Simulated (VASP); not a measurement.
**Shielding tensors and field gradients of CaBr2**

What are the shielding tensors of CaBr2? The cell has space group Pnnm. The start is a cell from a database of measured crystal structures.

Main program and level: VASP 6.6.1; LDA; plane waves and PAW (Br, Ca_sv), in the first sound run; inputs show where later runs differ.

The database entry behind the starting cell differs from later determinations by our own check (inner coordinates taken from another compound), so it need not match the best structure at ambient conditions.

## 1. Set-up

It takes space group Pnnm (No. 58, orthorhombic). Conventional cell: a = 6.584 Å, b = 6.871 Å, c = 4.342 Å, α = 90.00°, β = 90.00°, γ = 90.00°. Nearest to Br lie 3 Ca at 2.87 to 2.89 Å. Ca has 6 Br at 2.87 to 2.89 Å nearest. Farther neighbours and most contacts between anions are not listed.

Structure file:

```cif
data_structure
_symmetry_space_group_name_H-M 'P 1'
_symmetry_Int_Tables_number 1
_cell_length_a 6.5840
_cell_length_b 6.8710
_cell_length_c 4.3420
_cell_angle_alpha 90.000
_cell_angle_beta 90.000
_cell_angle_gamma 90.000
_cell_volume 196.43
loop_
_atom_site_label
_atom_site_type_symbol
_atom_site_fract_x
_atom_site_fract_y
_atom_site_fract_z
_atom_site_occupancy
Br1 Br 0.22500 0.82500 0.50000 1
Br2 Br 0.77500 0.17500 0.50000 1
Br3 Br 0.72500 0.67500 0.00000 1
Br4 Br 0.27500 0.32500 0.00000 1
Ca5 Ca 0.50000 0.50000 0.50000 1
Ca6 Ca 0.00000 0.00000 0.00000 1
```

## 2. Ground state

A ground-state run shows first whether the cell has a gap, which the next steps need; its size sets how fine their mesh has to be.

File INCAR:

```
SYSTEM = CaBr2
PREC = Accurate
ENCUT = 400
EDIFF = 1E-07
NELM = 100
ISMEAR = 0
SIGMA = 0.01
LREAL = .FALSE.
ALGO = Normal
GGA = CA
NBANDS = 30
LORBIT = 11
LWAVE = .FALSE.
LCHARG = .FALSE.
KPAR = 4
```

File POSCAR:

```
CaBr2
1.0
    6.5840000000      0.0000000000      0.0000000000
    0.0000000000      6.8710000000      0.0000000000
    0.0000000000      0.0000000000      4.3420000000
Br Ca
4 2
Direct
    0.2250000000      0.8250000000      0.5000000000
    0.7750000000      0.1750000000      0.5000000000
    0.7250000000      0.6750000000      0.0000000000
    0.2750000000      0.3250000000      0.0000000000
    0.5000000000      0.5000000000      0.5000000000
    0.0000000000      0.0000000000      0.0000000000
```

File KPOINTS:

```
Automatic mesh
0
Gamma
3 3 5
0 0 0
```

The projector-augmented-wave data sets are Br and Ca_sv (PBE family, release 64).

On the command line:

```
$ mpirun -np 4 vasp_std
```

What it wrote:

```text
[banner, memory and clock lines left out]
running    4 mpi-ranks, on    1 nodes
 distrk:  each k-point on    1 cores,    4 groups
 distr:  one band on    1 cores,    1 groups

 POSCAR found type information on POSCAR BrCa
 POSCAR found :  2 types and       6 ions
|                                                                             |
|               ----> ADVICE to this user running VASP <----                  |
|                                                                             |
|     You enforced a specific xc type in the INCAR file but a different       |
|     [... a line on the potential file left out ...]
|     I HOPE YOU KNOW WHAT YOU ARE DOING!                                     |
|                                                                             |

 LDA part: xc-table for (Slater(with rela. corr.)+CA(PZ))
 , standard interpolation
 POSCAR, INCAR and KPOINTS ok, starting setup
 FFT: planning ... GRIDC
 FFT: planning ... GRID_SOFT
 FFT: planning ... GRID
 WAVECAR not read
 entering main loop
       N       E                     dE             d eps       ncg     rms          rms(c)
DAV:   1     0.365602208924E+03    0.36560E+03   -0.18900E+04   720   0.116E+03
DAV:   2     0.321352362063E+01   -0.36239E+03   -0.35284E+03   982   0.308E+02
DAV:   3    -0.244477767847E+02   -0.27661E+02   -0.27551E+02  1038   0.789E+01
DAV:   4    -0.255886351869E+02   -0.11409E+01   -0.11388E+01  1192   0.151E+01
DAV:   5    -0.256336822224E+02   -0.45047E-01   -0.45039E-01  1060   0.200E+00    0.593E+00
DAV:   6    -0.253925327667E+02    0.24115E+00   -0.51476E-01   888   0.287E+00    0.346E+00
DAV:   7    -0.253543005965E+02    0.38232E-01   -0.29227E-01   992   0.247E+00    0.760E-01
DAV:   8    -0.253532929564E+02    0.10076E-02   -0.30650E-02   976   0.788E-01    0.133E-01
DAV:   9    -0.253536517478E+02   -0.35879E-03   -0.18483E-03  1144   0.181E-01    0.701E-02
DAV:  10    -0.253537428395E+02   -0.91092E-04   -0.18442E-04   968   0.620E-02    0.134E-02
DAV:  11    -0.253537441510E+02   -0.13116E-05   -0.15207E-05   984   0.219E-02    0.866E-03
DAV:  12    -0.253537448330E+02   -0.68195E-06   -0.20658E-06   992   0.571E-03    0.249E-03
DAV:  13    -0.253537450258E+02   -0.19286E-06   -0.36553E-07   768   0.331E-03    0.112E-03
DAV:  14    -0.253537450587E+02   -0.32909E-07   -0.34776E-08   576   0.992E-04
   1 F= -.25353745E+02 E0= -.25353745E+02  d E =-.226790E-14
```

The job ended after 16 s (4 MPI ranks of AMD EPYC 7R43, shared host; peak memory 0.7 GiB; 60 s of CPU time).

The logs omit lines about the potential files and the build; timing stands in the text.

OUTCAR, selected parts (step 2):

```text
ion  position               nearest neighbor table
   1  0.225  0.825  0.500-   5 2.87   6 2.89   6 2.89
   2  0.775  0.175  0.500-   5 2.87   6 2.89   6 2.89
   3  0.725  0.675  0.000-   6 2.87   5 2.89   5 2.89
   4  0.275  0.325  0.000-   6 2.87   5 2.89   5 2.89
   5  0.500  0.500  0.500-   1 2.87   2 2.87   3 2.89   4 2.89   3 2.89   4 2.89
   6  0.000  0.000  0.000-   3 2.87   4 2.87   1 2.89   2 2.89   1 2.89   2 2.89

  LATTYP: Found a simple orthorhombic cell.
 ALAT       =     4.3420000000
 B/A-ratio  =     1.5163519116
 C/A-ratio  =     1.5824504836

 Subroutine GETGRP returns: Found  8 space group operations
 (whereof  4 operations were pure point group operations)

The static configuration has the point symmetry C_2h.
 The point group associated with its full space group is D_2h.

 Found     12 irreducible k-points:

   k-points           NKPTS =     12   k-points in BZ     NKDIM =     12   number of bands    NBANDS=     30

   dimension x,y,z NGX =    48 NGY =   48 NGZ =   28
   dimension x,y,z NGXF=    96 NGYF=   96 NGZF=   56

   ENCUT  =  400.0 eV  29.40 Ry    5.42 a.u.  10.74 11.20  7.08*2*pi/ulx,y,z

   NELECT =      48.0000    total number of electrons

 k-points in reciprocal lattice and weights: Automatic mesh
   0.00000000  0.00000000  0.00000000       0.022
   0.33333333  0.00000000  0.00000000       0.044
   0.00000000  0.33333333  0.00000000       0.044
   0.33333333  0.33333333  0.00000000       0.089
   0.00000000  0.00000000  0.20000000       0.044
   0.33333333  0.00000000  0.20000000       0.089
   0.00000000  0.33333333  0.20000000       0.089
   0.33333333  0.33333333  0.20000000       0.178
   0.00000000  0.00000000  0.40000000       0.044
   0.33333333  0.00000000  0.40000000       0.089
   0.00000000  0.33333333  0.40000000       0.089
   0.33333333  0.33333333  0.40000000       0.178

 average (electrostatic) potential at core
       1 -64.2151       2 -64.2151       3 -64.2151       4 -64.2151       5 -48.1459
       6 -48.1459

 E-fermi :  -0.5867

 k-point     1 :       0.0000    0.0000    0.0000
  band No.  band energies     occupation
    ...
     20      -1.8237      2.00000
     21      -1.0316      2.00000
     22      -0.7852      2.00000
     23      -0.7442      2.00000
     24      -0.6364      2.00000
     25       3.6508      0.00000
     26       3.7080      0.00000
     27       4.1757      0.00000
     28       4.5899      0.00000
     29       4.6391      0.00000
    ...

 k-point     2 :       0.3333    0.0000    0.0000
  band No.  band energies     occupation
    ...
     20      -1.5729      2.00000
     21      -1.4833      2.00000
     22      -1.2122      2.00000
     23      -0.8749      2.00000
     24      -0.7183      2.00000
     25       3.9376      0.00000
     26       4.1302      0.00000
     27       4.6417      0.00000
     28       4.7682      0.00000
     29       4.8930      0.00000
    ...

 k-point     3 :       0.0000    0.3333    0.0000
  band No.  band energies     occupation
    ...
     20      -1.5979      2.00000
     21      -1.4504      2.00000
     22      -1.2296      2.00000
     23      -0.8800      2.00000
     24      -0.8473      2.00000
     25       3.9207      0.00000
     26       4.1017      0.00000
     27       4.6022      0.00000
     28       4.8545      0.00000
     29       4.8690      0.00000
    ...

  Total       -2.1648261     -2.1104586     -2.6310737      0.0000000      0.0000000      0.0000000
  in kB      -17.6576949    -17.2142388    -21.4607058      0.0000000      0.0000000      0.0000000
  external PRESSURE =     -18.7775465 kB  Pullay stress =       0.0000000 kB

  energy-cutoff  :      400.00
  volume of cell :      196.43
      direct lattice vectors                 reciprocal lattice vectors
     6.584000000  0.000000000  0.000000000     0.151883354  0.000000000  0.000000000
     0.000000000  6.871000000  0.000000000     0.000000000  0.145539223  0.000000000
     0.000000000  0.000000000  4.342000000     0.000000000  0.000000000  0.230308614

 POSITION                                       TOTAL-FORCE (eV/Angst)
 -----------------------------------------------------------------------------------
      1.48140      5.66858      2.17100        -0.081892      0.073632      0.000000
      5.10260      1.20242      2.17100         0.081892     -0.073632      0.000000
      4.77340      4.63792      0.00000        -0.081892     -0.073632      0.000000
      1.81060      2.23308      0.00000         0.081892      0.073632      0.000000
      3.29200      3.43550      2.17100         0.000000      0.000000      0.000000
      0.00000      0.00000      0.00000         0.000000      0.000000      0.000000
 -----------------------------------------------------------------------------------
    total drift:                               -0.000000     -0.000000     -0.000000

  FREE ENERGIE OF THE ION-ELECTRON SYSTEM (eV)
  ---------------------------------------------------
  free  energy   TOTEN  =       -25.3537450587 eV

  energy  without entropy=      -25.3537450587  energy(sigma->0) =      -25.35374506

 total charge
# of ion       s       p       d       tot
------------------------------------------
    1        1.593   3.271   0.004   4.868
    2        1.593   3.271   0.004   4.868
    3        1.593   3.271   0.004   4.868
    4        1.593   3.271   0.004   4.868
    5        2.029   5.842   0.224   8.095
    6        2.029   5.842   0.224   8.095
--------------------------------------------------
tot         10.431  24.767   0.464  35.662

[... 3 further parts left out ...]
```

The gap is read on the k-mesh alone, so it is an upper bound where the band edges lie off the mesh. The PAW data sets were made with PBE, though LDA sets exist; this is a small mismatch.

A gap read on the k-mesh alone can miss the band edges.

Numbers from this step:

```
free energy (TOTEN)            : -25.35 eV
Fermi energy                   : -0.5867 eV
pressure                       : -1.878 GPa
gap on the k-mesh              : 4.287 eV
least direct gap on the k-mesh : 4.287 eV
```

The cell has a gap of 4.29 eV on this mesh. Spin-orbit coupling is left out, which can shift or reorder these edges. Forces of up to 0.11 eV/Å remain in these settings, with PBE data sets under LDA.

(Part 1 of 3 ends here.)

[Lines on the potential files, build, host, timing and source positions are cut from VASP's logs without a mark.]

[Logs are printed without paths, hosts, clocks, repeated set-up lines and the standing remarks that a program may print on its own settings, such as how far it seeks lower states.]

[Hosts, paths, dates, database ids (printed as entryN), source tags and the programs' standing remarks are cut or masked in the printed files.]
